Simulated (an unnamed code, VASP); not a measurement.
# Cross-check of BiBrO between VASP and the unnamed code, part 2 of 2

Aim: how closely do two programs agree when they are given the same cell, functional and k mesh?

VASP 6.6.1 and the unnamed code.

So far. Step 2 (VASP: band structure, PBEsol, spin-orbit coupling): VASP adds spin-orbit coupling inside the spheres on scalar-relativistic partial waves, which describe the 6p1/2 states imperfectly, so such gaps can be off by a tenth of an eV or more.

The database entry behind the starting cell differs from later determinations by our own check (0.1 to 0.3 % short, probably kX units), so it need not match the best structure at ambient conditions.

## (3) the unnamed code: band structure, PBEsol, spin-orbit coupling

Level of this step: the unnamed code beside VASP: Kohn-Sham DFT, plane waves, PBEsol, spin-orbit coupling (unnamed code).

The unnamed code runs on its fully relativistic PAW (standard-fr) files.

The same cell, functional, mesh and smearing now go to the unnamed code, which takes its cutoff from its data sets.

File input.yaml:

```yaml
crystal:
  lattice:
    - [3.916, 0.0, 0.0]
    - [0.0, 3.916, 0.0]
    - [0.0, 0.0, 8.077]
  atoms:
    - { symbol: Bi, position: [0.0, 0.5, 0.154] }
    - { symbol: Bi, position: [0.5, 0.0, 0.846] }
    - { symbol: Br, position: [0.0, 0.5, 0.653] }
    - { symbol: Br, position: [0.5, 0.0, 0.347] }
    - { symbol: O, position: [0.0, 0.0, 0.0] }
    - { symbol: O, position: [0.5, 0.5, 0.0] }
hamiltonian:
  xc: pbesol
  pseudopotentials: { kind: paw_fr }
magnetization:
  noncollinear: true
  spin_orbit: true
kpoints:
  mp_grid: { grid: [4, 4, 2] }
  band_path:
    path:
      - [0.0, 0.0, 0.0]
      - [0.0, 0.13333, 0.0]
      - [0.0, 0.3, 0.0]
      - [0.0, 0.46667, 0.0]
      - [0.1, 0.5, 0.0]
      - [0.26667, 0.5, 0.0]
      - [0.43333, 0.5, 0.0]
      - [0.43333, 0.43333, 0.0]
      - [0.26667, 0.26667, 0.0]
      - [0.1, 0.1, 0.0]
      - [0.0, 0.0, 0.03333]
      - [0.0, 0.0, 0.2]
      - [0.0, 0.0, 0.36667]
      - [0.0, 0.0, 0.4]
      - [0.0, 0.0, 0.5]
      - [0.0, 0.16667, 0.5]
      - [0.0, 0.3, 0.5]
      - [0.0, 0.4, 0.5]
      - [0.0, 0.46667, 0.5]
      - [0.1, 0.5, 0.5]
      - [0.26667, 0.5, 0.5]
      - [0.43333, 0.5, 0.5]
      - [0.43333, 0.43333, 0.5]
      - [0.26667, 0.26667, 0.5]
      - [0.1, 0.1, 0.5]
      - [0.0, 0.5, 0.03333]
      - [0.0, 0.5, 0.2]
      - [0.0, 0.5, 0.36667]
      - [0.5, 0.5, 0.0]
      - [0.5, 0.5, 0.16667]
      - [0.5, 0.5, 0.33333]
      - [0.5, 0.5, 0.5]
    npoints: 1
scf:
  occupations: { method: gaussian, width: 0.02 }
  n_extra_bands: 18
output:
  forces: true
  stress: true
  eigenvalues: true
```

Command:

```
> dft run input.yaml --threads 4 --pin off --max-ram 9216MiB --backend cpu --events-out ev --progress --plain --runs-dir out
```

Numbers of over 12 decimals in the logs are rounded to 6 here.

The log of the run:

```text
scf.n_extra_bands = 18 over 56 filled bands (N_el = 56.0): the run solves 74 bands
Engine: dft, aarch64-unknown-linux-gnu
Pseudopotentials: kind: paw_fr
Pseudopotential: Bi, paw_fr, valence charge 15, recommended cutoff 420 eV (normal), Bi.paw#standard-fr
Pseudopotential: Br, paw_fr, valence charge 7, recommended cutoff 420 eV (normal), Br.paw#standard-fr
Pseudopotential: O, paw_fr, valence charge 6, recommended cutoff 420 eV (normal), O.paw#standard-fr
Functional definition: PBEsol
  exchange = pbesol_x
  correlation = pbesol_c
non-collinear run that drives no moment, with spin-orbit: no starting moment large enough to seed its density (crystal.atoms[].spin), no starting occupations that ask for one, no magnetisation constraint and no magnetic field, so the semilocal B_xc is pinned to zero
Crystal: 6 atoms, lattice volume = 123.861 Å³
Basis set: ecut = 420 eV, 2419 PW (Γ), exchange–correlation on 54×54×108 points (8 copies of the dense FFT grid, shifted against one another)
Bands: 74, of which v1, the nominal top of the filled ones, is band 56 counted from 1 (55 counted from 0)
Symmetry: 16 space group operations + 16 with time reversal
Magnetic group: BNS 129.412 (UNI 1072), of the structure as read, at distance tolerance 5.0e-5 Å
k-points: 12 of 32
Projection manifold: j_resolved (fully-relativistic pseudo-atomic orbitals)
Non-local potential: Bi, projectors of the file, l = 0: 2, l = 1: 4, l = 2: 4, l = 3: 4
Non-local potential: Br, projectors of the file, l = 0: 2, l = 1: 4, l = 2: 4
Non-local potential: O, projectors of the file, l = 0: 2, l = 1: 4, l = 2: 2
PAW form: soft (Blöchl's): semilocal exchange-correlation on the pseudo side does not see the compensation charge
PAW frozen core: Bi, regenerated for the run's functional, and the local potential with it (the file was generated under x = pbe(κ = 0.804, μ = 0.219515), c = pbe(β = 0.066725))
PAW frozen core: Br, regenerated for the run's functional, and the local potential with it (the file was generated under x = pbe(κ = 0.804, μ = 0.219515), c = pbe(β = 0.066725))
PAW frozen core: O, regenerated for the run's functional, and the local potential with it (the file was generated under x = pbe(κ = 0.804, μ = 0.219515), c = pbe(β = 0.066725))
PAW one-centre angular grid: Bi, 590 points (default); XC on 64 Gauss nodes
PAW one-centre angular grid: Br, 110 points (default); XC on 64 Gauss nodes
PAW one-centre angular grid: O, 110 points (default); XC on 64 Gauss nodes
Initial density: superposition of atomic densities (chi_scale 0.1, normalization cell, long waves kept (reshape's long-wave potential 0.03 eV rms))
Initial wavefunctions: pseudopotential atomic-orbital guess
Functional: x = pbesol(κ = 0.804, μ = 0.123457), c = pbesol(β = 0.046)
SCF iter   1: F=—  HF=-31162.483453 eV  |F-HF|=—  |Δ(HF+E_count)|=         —  Δρ=3.43e-2  dr2=1.26e0  dr2_m=0.00e0 (ungated)  ethr=3.10e-3  |M|=0.00e0 ∫|m|=0.00e0 μB  |m|>n=0.0e0 m-floor=0.0e0 τ_xc=0.0e0  β_m=0.30  ⟨swp⟩=6.9  Hψ=2006  notcnv=0  defer=70
preconditioner: auto → Resta (q_TF=auto, 2.390 Å⁻¹)  ε∞=2.9  [insulator: Δε(μ)=1.901 eV  Ē_g=17.992 eV  σ=0.020 eV  W_gap=1.00  n_scr=30 (ndim 8)  ℏωp=25.0 eV  f_vac=0.001  D(μ)=0.00/eV (n_scr^D=0)  ε∞_Penn≈2.9]
spin=Noncollinear: Resta preconditioning applied to the charge; magnetization (m_x, m_y, m_z) channels mix plain (no charge-response kernel on spin).
SCF iter   2: F=—  HF=-31162.274839 eV  |F-HF|=—  |Δ(HF+E_count)|=   2.09e-1  Δρ=2.28e-2  dr2=5.09e-1  dr2_m=0.00e0 (ungated)  ethr=2.25e-3  |M|=0.00e0 ∫|m|=0.00e0 μB  |m|>n=0.0e0 m-floor=0.0e0 τ_xc=0.0e0  β_m=0.54  ⟨swp⟩=2.0  Hψ=541  notcnv=0  defer=166
SCF iter   3: F=—  HF=-31162.210111 eV  |F-HF|=—  |Δ(HF+E_count)|=   6.47e-2  Δρ=1.24e-2  dr2=1.79e-1  dr2_m=0.00e0 (ungated)  ethr=9.10e-4  |M|=0.00e0 ∫|m|=0.00e0 μB  |m|>n=0.0e0 m-floor=0.0e0 τ_xc=0.0e0  β_m=0.48  ⟨swp⟩=2.0  Hψ=722  notcnv=0  defer=166
SCF iter   4: F=—  HF=-31162.189240 eV  |F-HF|=—  |Δ(HF+E_count)|=   2.09e-2  Δρ=3.35e-3  dr2=9.32e-3  dr2_m=0.00e0 (ungated)  ethr=3.19e-4  |M|=0.00e0 ∫|m|=0.00e0 μB  |m|>n=0.0e0 m-floor=0.0e0 τ_xc=0.0e0  β_m=0.67  ⟨swp⟩=2.1  Hψ=601  notcnv=0  defer=166
SCF iter   5: F=—  HF=-31162.191231 eV  |F-HF|=—  |Δ(HF+E_count)|=   1.99e-3  Δρ=6.30e-4  dr2=4.86e-4  dr2_m=0.00e0 (ungated)  ethr=1.66e-5  |M|=0.00e0 ∫|m|=0.00e0 μB  |m|>n=0.0e0 m-floor=0.0e0 τ_xc=0.0e0  β_m=0.64  ⟨swp⟩=3.1  Hψ=816  notcnv=0  defer=166
SCF iter   6: F=—  HF=-31162.191239 eV  |F-HF|=—  |Δ(HF+E_count)|=   8.40e-6  Δρ=2.04e-4  dr2=4.10e-5  dr2_m=0.00e0 (ungated)  ethr=8.68e-7  |M|=0.00e0 ∫|m|=0.00e0 μB  |m|>n=0.0e0 m-floor=0.0e0 τ_xc=0.0e0  β_m=0.77  ⟨swp⟩=2.2  Hψ=569  notcnv=0  defer=166
SCF iter   7: F=—  HF=-31162.191442 eV  |F-HF|=—  |Δ(HF+E_count)|=   2.02e-4  Δρ=6.21e-5  dr2=4.03e-6  dr2_m=0.00e0 (ungated)  ethr=7.31e-8  |M|=0.00e0 ∫|m|=0.00e0 μB  |m|>n=0.0e0 m-floor=0.0e0 τ_xc=0.0e0  β_m=0.88  ⟨swp⟩=2.9  Hψ=706  notcnv=0  defer=166
SCF iter   8: F=-31162.191445 eV  HF=-31162.191445 eV  |F-HF|=2.79e-8  |Δ(HF+E_count)|=   3.05e-6  Δρ=9.53e-6  dr2=9.71e-8  dr2_m=0.00e0 (ungated)  ethr=1.79e-10  |M|=0.00e0 ∫|m|=0.00e0 μB  |m|>n=0.0e0 m-floor=0.0e0 τ_xc=0.0e0  ⟨swp⟩=13.6  Hψ=3090  notcnv=0
SCF 1 converged in 8 iterations: F = -31162.191445 eV  dr2 = 9.71e-8
  greatest PAW one-centre occupation: 0.990 electrons in one spin orbital (limit 2), on the Bi atom at site 1 (counted from 0), in its partial waves of l = 2
NSCF: frozen V_eff on 32 k-points
SCF converged after 8 iterations
Magnetization: |M| = 0.0000 μB,  M = (+0.0000, +0.0000, +0.0000) μB
Absolute magnetization: 0.0000 μB (∫|m|)
  site 0: m = (+0.0000, +0.0000, +0.0000) μB, |m| = 0.0000 μB  (R = 0.96 Å)
  site 1: m = (+0.0000, +0.0000, +0.0000) μB, |m| = 0.0000 μB  (R = 0.96 Å)
  site 2: m = (+0.0000, +0.0000, +0.0000) μB, |m| = 0.0000 μB  (R = 1.31 Å)
  site 3: m = (+0.0000, +0.0000, +0.0000) μB, |m| = 0.0000 μB  (R = 1.31 Å)
  site 4: m = (+0.0000, +0.0000, +0.0000) μB, |m| = 0.0000 μB  (R = 0.96 Å)
  site 5: m = (+0.0000, +0.0000, +0.0000) μB, |m| = 0.0000 μB  (R = 0.96 Å)
Free energy (F): -31162.191445 eV
Harris-Foulkes:  -31162.191445 eV  (|F-HF|=2.79e-8)
Internal energy: -31162.191445 eV  (E = F + TS)
E sigma→0 (E₀):  -31162.191445 eV
Fermi energy:    8.326310 eV
--- Per-component energies (eV) ---
  E_band       = -227.670326
  E_kinetic    = 1220.476641
  E_local      = -5444.299584  (includes V_loc(G=0)·N_el)
  E_nonlocal   = 1371.461293
  E_hartree    = 1990.822629
  E_xc         = -972.242429
  E_vxc        = -686.020619  (∫ρ·V_xc dr)
  E_paw        = -25812.443991  (= ΣΔE_a)
  E_vpaw       = -670.935223  (= ΣTr[D̂ρ^β])
  E_aug_tail   = 0.004082  (compensation charges beyond the density's cutoff)
  E_ewald      = -3516.430001
  E_core_change = 0.459916  (= ΣΔE_core)
  E_smearing   = -0.000000  (= −TS)
  E_closure    = -0.000000  (closes the sum)
  Σ components = -31162.191445   (vs F -31162.191445, Δ=0.00e0)
--- Forces (eV/Å), atoms counted from 1 ---
  atom   1  Bi     0.00000000     0.00000000     0.29454245
  atom   2  Bi    -0.00000000     0.00000000    -0.29454245
  atom   3  Br    -0.00000000     0.00000000     0.13132864
  atom   4  Br     0.00000000     0.00000000    -0.13132864
  atom   5  O     -0.00000000     0.00000000    -0.00000000
  atom   6  O      0.00000000     0.00000000     0.00000000
  max |Σ_I F_I| component: 1.03e-25 eV/Å
--- Stress (GPa, compression-positive) ---
        0.244972       0.000000      -0.000000
        0.000000       0.244972      -0.000000
       -0.000000      -0.000000       0.634805
  P = ⅓ Tr σ = 0.3749 GPa (3.749 kbar)
--- Band table (eV; the first three rows and the last of 12) ---
  k-point 0: bands = [... 52 lower, 6.8406, 6.8406, 6.8934, 6.8934, 9.4346, 9.4346, 9.9381, 9.9381, ... 14 higher]
  k-point 1: bands = [... 52 lower, 7.1369, 7.1369, 7.3754, 7.3754, 9.2695, 9.2695, 9.3523, 9.3523, ... 14 higher]
  k-point 2: bands = [... 52 lower, 7.1517, 7.1517, 7.3641, 7.3641, 10.2739, 10.2739, 10.7816, 10.7816, ... 14 higher]
  k-point 11: bands = [... 52 lower, 6.3415, 6.3415, 6.3415, 6.3415, 10.8991, 10.8991, 10.8991, 10.8991, ... 14 higher]
```

Elapsed: 24 s, on 4 threads of Arm Neoverse V1, shared host; peak memory 0.92 GiB.

## (4) Comparison

Known differences besides the PAW data sets themselves: spin-orbit coupling enters by fully relativistic files in the unnamed code and inside the spheres in VASP; the cutoff is 420 eV in the unnamed code and 520 eV in VASP; the unnamed code makes its cores anew for this functional, VASP keeps those of its PBE data sets. Total energies have different zeros and are not compared.

Both answers:

```csv
quantity,unnamed code,VASP,difference
pressure (GPa),0.37,0.40,-0.02
gap over the path points (eV),1.740,1.823,-0.082
```

Forces (eV/Å; atoms numbered as in POSCAR):

```csv
atom,"unnamed code x, y, z","VASP x, y, z"
Bi1,"0.000, 0.000, 0.295","0.000, 0.000, 0.312"
Bi2,"0.000, 0.000, -0.295","0.000, 0.000, -0.312"
Br3,"0.000, 0.000, 0.131","0.000, 0.000, 0.128"
Br4,"0.000, 0.000, -0.131","0.000, 0.000, -0.128"
O5,"0.000, 0.000, 0.000","0.000, 0.000, 0.000"
O6,"0.000, 0.000, 0.000","0.000, 0.000, 0.000"
```

Levels at points of the path, from each program's valence-band top (eV; 8 filled, then empty):

```csv
k (reciprocal lattice),unnamed code,VASP
0.000 0.000 0.000,-1.10 -1.10 -0.97 -0.97 -0.67 -0.67 -0.62 -0.62 1.92 1.92 2.43 2.43 4.61 4.61,-1.09 -1.09 -0.97 -0.97 -0.67 -0.67 -0.62 -0.62 2.01 2.01 2.56 2.56 4.63 4.63
0.000 0.133 0.000,-0.98 -0.98 -0.80 -0.80 -0.49 -0.49 -0.41 -0.41 2.46 2.46 2.57 2.57 4.56 4.56,-0.96 -0.96 -0.80 -0.80 -0.49 -0.49 -0.40 -0.40 2.56 2.56 2.72 2.72 4.56 4.56
0.000 0.300 0.000,-0.80 -0.80 -0.53 -0.53 -0.35 -0.35 -0.09 -0.09 2.87 2.87 3.48 3.48 4.61 4.61,-0.79 -0.79 -0.52 -0.52 -0.34 -0.34 -0.09 -0.09 3.04 3.04 3.64 3.64 4.61 4.61
0.000 0.467 0.000,-0.65 -0.65 -0.60 -0.60 -0.19 -0.19 -0.13 -0.13 3.27 3.27 3.42 3.42 4.87 4.87,-0.64 -0.64 -0.59 -0.59 -0.19 -0.19 -0.13 -0.13 3.43 3.43 3.58 3.58 4.88 4.88
0.100 0.500 0.000,-0.78 -0.78 -0.75 -0.75 -0.42 -0.42 -0.33 -0.33 3.18 3.18 3.62 3.62 4.94 4.94,-0.77 -0.77 -0.74 -0.74 -0.42 -0.42 -0.34 -0.34 3.35 3.35 3.77 3.77 4.93 4.93
0.267 0.500 0.000,-1.17 -1.17 -1.09 -1.09 -0.95 -0.95 -0.93 -0.93 3.02 3.02 3.61 3.61 4.90 4.90,-1.16 -1.16 -1.09 -1.09 -0.94 -0.94 -0.92 -0.92 3.16 3.16 3.72 3.72 4.92 4.92
0.433 0.500 0.000,-1.23 -1.23 -1.23 -1.23 -0.87 -0.87 -0.85 -0.85 2.83 2.83 2.99 2.99 4.96 4.96,-1.19 -1.19 -1.19 -1.19 -0.86 -0.86 -0.84 -0.84 2.94 2.94 3.09 3.09 4.98 4.98
0.433 0.433 0.000,-1.22 -1.22 -1.20 -1.20 -0.97 -0.97 -0.80 -0.80 2.83 2.83 3.08 3.08 4.91 4.91,-1.21 -1.21 -1.16 -1.16 -0.96 -0.96 -0.79 -0.79 2.95 2.95 3.18 3.18 4.93 4.93
0.267 0.267 0.000,-1.06 -1.06 -0.67 -0.67 -0.52 -0.52 -0.43 -0.43 2.67 2.67 3.79 3.79 4.62 4.62,-1.05 -1.05 -0.66 -0.66 -0.52 -0.52 -0.42 -0.42 2.82 2.82 3.93 3.93 4.63 4.63
0.100 0.100 0.000,-0.97 -0.97 -0.73 -0.73 -0.46 -0.46 -0.35 -0.35 2.46 2.46 2.62 2.62 4.48 4.48,-0.96 -0.96 -0.73 -0.73 -0.45 -0.45 -0.34 -0.34 2.58 2.58 2.75 2.75 4.47 4.47
```

The forces differ by 6.0 meV/Å r.m.s., which is 5.3 % of the r.m.s. force of 0.11 eV/Å (both taken over all components). Among the levels compared (up to four filled and three empty ones at each point), filled levels agree within 39 meV and empty ones within 177 meV. The unnamed code's pressure holds a Pulay correction of 0.24 GPa; VASP's holds none.

## (5) Further runs

The difference is large enough to ask for its cause, so further runs change the set-up of one program at a time, as the table lists.

| run | difference in gap over the path points (eV) |
| --- | --- |
| as above | -0.082 |
| cores kept as stored, as VASP does, whose cores stay as stored | -0.083 |
| norm-conserving potentials (cutoff 1143 eV) | -0.078 |

Wall times of the further runs, in the table's order: the unnamed code 24 s and the unnamed code 1.7 min, on 4 threads of Arm Neoverse V1, shared host.

## (6) What came out

```
difference in gap over the path points (band structure, PBEsol, spin-orbit coupling) : -0.082 eV
```

The difference in gap over the path points is -0.082 eV (band structure, PBEsol, spin-orbit coupling), at about the 0.08 eV picked in this series as the mark of a large difference. For band structure, PBEsol, spin-orbit coupling: no further run halves the difference in gap over the path points; only the unnamed code's side was varied. 1 further run on this material is not shown. How closely two codes agree says nothing of how well the functional describes the real material.

[Lines on the potential files, build, host, timing and source positions are cut from VASP's logs without a mark.]

[Logs are printed without paths, hosts, clocks, repeated set-up lines and the standing remarks that a program may print on its own settings, such as how far it seeks lower states.]

[Hosts, paths, dates, database ids (printed as entryN), source tags and the programs' standing remarks are cut or masked in the printed files.]
